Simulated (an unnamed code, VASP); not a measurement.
# Al2HgS4: VASP beside the unnamed code

Aim: how closely do two programs agree when they are given the same cell, functional and k mesh? The cell is taken from a series of runs on this material, whose earlier steps may have relaxed, scaled, displaced or heated it; both programs get it as it stands.

Method: plane waves, with VASP 6.6.1 beside it; HSE06, in the unnamed code.

### 1. The structure

It takes space group I-4 (No. 82, tetragonal). The conventional cell has a = 5.488 Å, b = 5.488 Å, c = 10.260 Å, α = 90.00°, β = 90.00°, γ = 90.00°. Nearest to Al lie 4 S at 2.27 Å. Nearest to Al lie 4 S at 2.33 Å. Hg has 4 S at 2.52 Å nearest. Nearest to S lie 2 Al at 2.27 to 2.33 Å and 1 Hg at 2.52 Å. Farther neighbours and most contacts between anions are not listed.

### 2. The unnamed code: single point, HSE06

The unnamed code runs on its PAW soft_1 files.

With cell and atoms fixed, the geometry can't cause a difference; cores, projectors, grids and the points listed under the comparison can.

input.yaml reads:

```yaml
crystal:
  lattice:
    - [-2.744, 2.744, 5.13]
    - [2.744, -2.744, 5.13]
    - [2.744, 2.744, -5.13]
  atoms:
    - { symbol: Al, position: [0.5, 0.5, 0.0] }
    - { symbol: Al, position: [0.75, 0.25, 0.5] }
    - { symbol: Hg, position: [0.0, 0.0, 0.0] }
    - { symbol: S, position: [0.397, 0.417, 0.54] }
    - { symbol: S, position: [0.583, 0.123, 0.98] }
    - { symbol: S, position: [0.877, 0.857, 0.46] }
    - { symbol: S, position: [0.143, 0.603, 0.02] }
kpoints:
  mp_grid: { grid: [4, 4, 4] }
  band_path:
    path:
      - [[0.0, 0.0, 0.0], [0.0, 0.0, 0.5], [0.25, 0.25, 0.25], [0.0, 0.5, 0.0], [0.0, 0.0, 0.0], [0.5, 0.5, -0.5], [0.32152757, 0.67847243, -0.32152757]]
      - [[-0.32152757, 0.32152757, 0.32152757], [0.0, 0.0, 0.0]]
      - [[0.0, 0.0, 0.5], [-0.14305515, 0.14305515, 0.5]]
      - [[0.5, 0.5, -0.14305515], [0.5, 0.5, -0.5]]
    npoints: 10
hamiltonian:
  xc: hse06
  pseudopotentials: { kind: paw, paw: { folder: soft_1 } }
scf:
  occupations: { method: fixed }
  n_extra_bands: 6
output:
  eigenvalues: true
```

The run is started by

```
> dft run input.yaml --threads 2 --pin off --max-ram 92160MiB --backend cuda --events-out ev --progress --plain --runs-dir out --devices 1 --max-vram 13GiB
```

Numbers of over 12 decimals in the logs are rounded to 6 here.

Output:

```text
scf.n_extra_bands = 6 over 25 filled bands (N_el = 50.0): the run solves 31 bands
GPUs: using 1 of 1 available (devices: 1).
Engine: dft, x86_64-unknown-linux-gnu
Pseudopotentials: kind: paw
Pseudopotential: Al, paw, valence charge 3, recommended cutoff 420 eV (normal), soft_1/Al.paw
Pseudopotential: Hg, paw, valence charge 20, recommended cutoff 420 eV (normal), soft_1/Hg.paw
Pseudopotential: S, paw, valence charge 6, recommended cutoff 420 eV (normal), soft_1/S.paw
Functional definition: HSE06
  parameter a = 0.25
  parameter omega = 0.11/bohr
  exchange = pbe_x - a*pbe_x_sr(omega) + a*exact_x_sr(omega)
  correlation = pbe_c
davidson cushion auto → on  (no smearing: the cushion is to keep the highest requested band from converging to the state above it; pin scf.eigensolver.cushion to override)
device memory: the entry about to start is reckoned to put 1.5 GiB on a device that reports 46.9 GiB free (of which the cap on the GPU budget leaves the run 13.0 GiB)
GPU FFT provider: cuFFT
GPU libraries: cuBLAS 13.8.2, cuFFT 12.4.0, cuSOLVER 12.3.4
Crystal: 7 atoms, lattice volume = 154.506 Å³
Basis set: ecut = 420 eV, 3001 PW (Γ)
Bands: 31, of which v1, the nominal top of the filled ones, is band 25 counted from 1 (24 counted from 0)
Symmetry: 4 space group operations
Space group: I-4 (ITA 82), of the structure as read, at distance tolerance 5.4e-5 Å
k-points: 14 of 64 (time reversal used)
Non-local potential: Al, projectors of the file, l = 0: 2, l = 1: 2, l = 2: 1
Non-local potential: Hg, projectors of the file, l = 0: 3, l = 1: 2, l = 2: 2, l = 3: 1
Non-local potential: S, projectors of the file, l = 0: 2, l = 1: 2, l = 2: 1
PAW form: soft (Blöchl's): semilocal exchange-correlation on the pseudo side does not see the compensation charge
PAW frozen core: Al, regenerated for the run's functional, and the local potential with it (the file was generated under x = pbe(κ = 0.804, μ = 0.219515), c = pbe(β = 0.066725))
PAW frozen core: Hg, regenerated for the run's functional, and the local potential with it (the file was generated under x = pbe(κ = 0.804, μ = 0.219515), c = pbe(β = 0.066725))
PAW frozen core: S, regenerated for the run's functional, and the local potential with it (the file was generated under x = pbe(κ = 0.804, μ = 0.219515), c = pbe(β = 0.066725))
PAW one-centre angular grid: Al, 110 points (default); XC on 64 Gauss nodes
PAW one-centre angular grid: Hg, 590 points (default); XC on 64 Gauss nodes
PAW one-centre angular grid: S, 110 points (default); XC on 64 Gauss nodes
Initial density: superposition of atomic densities (chi_scale 0.1, normalization cell, long waves kept (reshape's long-wave potential 0.03 eV rms))
Initial wavefunctions: pseudopotential atomic-orbital guess
GPU buffer pool allocated for 91125 grid points (all kernels)
GPU transforms: local potential and band sums: pruned to the plane-wave sphere, on 45×45×45
Functional: x = pbe(κ = 0.804, μ = 0.219515), c = pbe(β = 0.066725), warm-up for x = pbe(κ = 0.804, μ = 0.219515) + 0.25 (exact − pbe) at short range (hse, ω = 0.207870 Å⁻¹), c = pbe(β = 0.066725); HSE06 as pw.x's `hse` composes it (authors' and Libxc's form: `xc: wpbeh`)
SCF iter   1: F=—  HF=-18504.875771 eV  |F-HF|=—  |Δ(HF+E_count)|=         —  Δρ=3.53e-2  dr2=2.12e0  ethr=1.00e-1  ⟨swp⟩=4.6  Hψ=1367  notcnv=0
preconditioner: auto → none  [insulator: Δε(μ)=2.438 eV  Ē_g=9.789 eV  n_scr=30 (ndim 8)  ℏωp=19.4 eV  f_vac=0.000]
SCF iter   2: F=—  HF=-18504.474906 eV  |F-HF|=—  |Δ(HF+E_count)|=   4.01e-1  Δρ=1.54e-2  dr2=2.26e-1  ethr=4.24e-3  ⟨swp⟩=4.6  Hψ=1339  notcnv=0  defer=4
SCF iter   3: F=—  HF=-18504.466090 eV  |F-HF|=—  |Δ(HF+E_count)|=   8.82e-3  Δρ=5.59e-3  dr2=4.12e-2  ethr=4.52e-4  ⟨swp⟩=3.4  Hψ=1044  notcnv=0
SCF iter   4: F=—  HF=-18504.465204 eV  |F-HF|=—  |Δ(HF+E_count)|=   8.86e-4  Δρ=1.40e-3  dr2=5.87e-3  ethr=8.24e-5  ⟨swp⟩=3.4  Hψ=1172  notcnv=0
iter 5 solved again at ethr=3.11e-7 eV; its pass at ethr=1.17e-5 eV (dr2=1.55e-4 eV) is discarded
SCF iter   5: F=-18504.463690 eV  HF=-18504.463755 eV  |F-HF|=6.48e-5  |Δ(HF+E_count)|=   1.45e-3  Δρ=3.55e-4  dr2=1.58e-4  ethr=3.11e-7  ⟨swp⟩=3.7  Hψ=2347  notcnv=0  defer=1
SCF 1 stopped early in 5 iterations: F = -18504.463690 eV  dr2 = 1.58e-4
  greatest PAW one-centre occupation: 1.000 electrons in one spin orbital (limit 2), on the Hg atom at site 2 (counted from 0), in its partial waves of l = 0
device memory: the entry about to start is reckoned to put 2.1 GiB (of the 2.2 GiB reckoned in all, the device holds 0.1 GiB already) on a device that reports 46.1 GiB free (of which the cap on the GPU budget leaves the run 12.9 GiB)
GPU FFT provider: cuFFT
GPU libraries: cuBLAS 13.8.2, cuFFT 12.4.0, cuSOLVER 12.3.4
Initial density: handed on by an earlier stage of this run
Initial wavefunctions: those handed on with the density
GPU buffer pool allocated for 91125 grid points (all kernels)
GPU transforms: local potential and band sums: pruned to the plane-wave sphere, on 45×45×45
Functional: x = pbe(κ = 0.804, μ = 0.219515) + 0.25 (exact − pbe) at short range (hse, ω = 0.207870 Å⁻¹), c = pbe(β = 0.066725); HSE06 as pw.x's `hse` composes it (authors' and Libxc's form: `xc: wpbeh`)
Exchange kernel: α = 0.2500, screened, ω = 0.2079 Å⁻¹, Wigner–Seitz truncation, v(0) = 1046.5157 eV·Å³, q-mesh 4×4×4, nearest image of the exchange supercell L = 21.95 Å, pair-density grid 24×24×24, without the augmentation charges, whose exchange is taken in its separable form by FFT convolution over the k-point mesh (sized by the pseudopotential files, 36×36×32 at the most), smooth part of the exact exchange by density-matrix convolution in up to 4.21 GiB of GPU memory as planned if the GPU has room (build and FFT work areas not counted)
Frozen-core exchange: fock
SCF iter   1: F=—  HF=-18511.016269 eV  |F-HF|=—  |Δ(HF+E_count)|=         —  Δρ=5.05e-3  dr2=3.40e-2  ethr=3.16e-6  ⟨swp⟩=7.8  Hψ=2309  notcnv=0
preconditioner: auto → none  [insulator: Δε(μ)=3.203 eV  Ē_g=11.290 eV  n_scr=30 (ndim 8)  ℏωp=19.4 eV  f_vac=0.000]
SCF iter   2: F=—  HF=-18511.005122 eV  |F-HF|=—  |Δ(HF+E_count)|=   1.11e-2  Δρ=1.76e-3  dr2=4.66e-3  ethr=3.16e-6  ⟨swp⟩=4.6  Hψ=1713  notcnv=0
SCF iter   3: F=—  HF=-18511.019922 eV  |F-HF|=—  |Δ(HF+E_count)|=   1.48e-2  Δρ=1.24e-3  dr2=1.33e-3  ethr=3.16e-6  ⟨swp⟩=4.0  Hψ=1470  notcnv=0
SCF iter   4: F=—  HF=-18511.019450 eV  |F-HF|=—  |Δ(HF+E_count)|=   4.72e-4  Δρ=4.01e-4  dr2=1.33e-4  ethr=2.53e-6  ⟨swp⟩=3.0  Hψ=1021  notcnv=0
SCF iter   5: F=—  HF=-18511.019777 eV  |F-HF|=—  |Δ(HF+E_count)|=   3.27e-4  Δρ=1.41e-4  dr2=3.15e-5  ethr=2.01e-7  ⟨swp⟩=4.0  Hψ=1373  notcnv=0
SCF iter   6: F=-18511.019766 eV  HF=-18511.019767 eV  |F-HF|=2.79e-7  |Δ(HF+E_count)|=   1.01e-5  Δρ=2.02e-5  dr2=2.11e-6  ethr=5.99e-8  ⟨swp⟩=3.0  Hψ=1183  notcnv=0
SCF 2 stopped early in 6 iterations: F = -18511.019766 eV  dr2 = 2.11e-6
  greatest PAW one-centre occupation: 1.002 electrons in one spin orbital (limit 2), on the Hg atom at site 2 (counted from 0), in its partial waves of l = 0
hybrid outer 1: dexx = +1.813e-2 eV, tail = 3.44e-5 eV
GPU FFT provider: cuFFT
GPU libraries: cuBLAS 13.8.2, cuFFT 12.4.0, cuSOLVER 12.3.4
GPU buffer pool allocated for 91125 grid points (all kernels)
GPU transforms: local potential and band sums: pruned to the plane-wave sphere, on 45×45×45
Exchange kernel: α = 0.2500, screened, ω = 0.2079 Å⁻¹, Wigner–Seitz truncation, v(0) = 1046.5157 eV·Å³, q-mesh 4×4×4, nearest image of the exchange supercell L = 21.95 Å, pair-density grid 24×24×24, without the augmentation charges, whose exchange is taken in its separable form by FFT convolution over the k-point mesh (sized by the pseudopotential files, 36×36×32 at the most), smooth part of the exact exchange by density-matrix convolution in up to 4.21 GiB of GPU memory as planned if the GPU has room (build and FFT work areas not counted)
Frozen-core exchange: fock
SCF iter   1: F=—  HF=-18511.019778 eV  |F-HF|=—  |Δ(HF+E_count)|=         —  Δρ=3.64e-5  dr2=1.20e-6  ethr=3.44e-7  ⟨swp⟩=3.3  Hψ=1080  notcnv=0
preconditioner: auto → none  [insulator: Δε(μ)=3.259 eV  Ē_g=11.262 eV  n_scr=30 (ndim 8)  ℏωp=19.4 eV  f_vac=0.000]
iter 2 solved again at ethr=1.20e-10 eV; its pass at ethr=1.99e-9 eV (dr2=6.00e-8 eV) is discarded
SCF iter   2: F=-18511.019777 eV  HF=-18511.019777 eV  |F-HF|=1.89e-8  |Δ(HF+E_count)|=   2.77e-7  Δρ=1.29e-5  dr2=7.91e-8  ethr=1.20e-10  ⟨swp⟩=2.6  Hψ=2296  notcnv=0
SCF 3 converged in 2 iterations: F = -18511.019777 eV  dr2 = 7.91e-8
hybrid outer 2: dexx = +3.570e-7 eV, tail = 2.07e-7 eV, Δε = 1.25e-3 eV (about 1.02e-4 eV left of the loop's levels)
device memory: the entry about to start is reckoned to put 1.1 GiB on a device that reports 45.1 GiB free (of which the cap on the GPU budget leaves the run 13.0 GiB)
NSCF: frozen V_eff on 94 k-points
hybrid SCF converged: 2 outer / 8 inner (+5 warm-up), last move |dexx| = 3.57e-7 eV, tail = 2.07e-7 eV
Stability not checked: this state was not tested for a lower state beside it, because the functional holds exact exchange (a hybrid, or Hartree-Fock), whose exchange loop this test does not read (fock_operator; see scf.lower_state_search)
Free energy (F): -18511.019778 eV
Frozen-core exchange: fock
Harris-Foulkes:  -18511.019778 eV  (|F-HF|=1.89e-8)
Internal energy: -18511.019778 eV  (E = F + TS)
E sigma→0 (E₀):  -18511.019778 eV
Fermi energy:    4.515591 eV
--- Per-component energies (eV) ---
  E_band       = -628.316879
  E_kinetic    = 1042.918905
  E_local      = -4590.177310  (includes V_loc(G=0)·N_el)
  E_nonlocal   = 239.626015
  E_hartree    = 1952.695733
  E_xc         = -516.073263
  E_vxc        = -511.873276  (∫ρ·V_xc dr)
  E_exx        = -130.668815  (= α·E_x^exact, valence–valence)
  E_paw        = -13329.374110  (= ΣΔE_a)
  E_vpaw       = -452.861564  (= ΣTr[D̂ρ^β])
  E_aug_tail   = 0.000488  (compensation charges beyond the density's cutoff)
  E_ewald      = -3177.671886
  E_core_change = -2.295535  (= ΣΔE_core)
  E_smearing   = -0.000000  (= −TS)
  E_closure    = -0.000000  (closes the sum)
  Σ components = -18511.019778   (vs F -18511.019778, Δ=0.00e0)
--- Band table (eV; the first three rows and the last of 14) ---
  k-point 0: bands = [... 21 lower, 2.9486, 4.4547, 4.5156, 4.5156, 7.7748, 8.8972, 9.4851, 11.3879, ... 2 higher]
  k-point 1: bands = [... 21 lower, 3.3530, 3.5953, 4.1050, 4.4176, 8.9631, 9.6916, 10.4951, 11.0765, ... 2 higher]
  k-point 2: bands = [... 21 lower, 3.9079, 4.0144, 4.3027, 4.3883, 8.3686, 9.5940, 10.6188, 10.8834, ... 2 higher]
  k-point 13: bands = [... 21 lower, 3.3654, 3.5267, 3.9065, 3.9065, 8.5972, 9.0396, 9.0396, 9.8715, ... 2 higher]
```

Wall time 3.2 min (1 × NVIDIA H100 80GB HBM3 (shared by up to 6 runs) with 2 threads of AMD EPYC 7R13 (Zen 3), shared host); peak memory 1.4 GiB.

(Continued in part 2 of 2.)

[Lines on the potential files, build, host, timing and source positions are cut from VASP's logs without a mark.]

[Logs are printed without paths, hosts, clocks, repeated set-up lines and the standing remarks that a program may print on its own settings, such as how far it seeks lower states.]

[Hosts, paths, dates, database ids (printed as entryN), source tags and the programs' standing remarks are cut or masked in the printed files.]

[VASP runs that did not converge can be left out without a line of their own.]
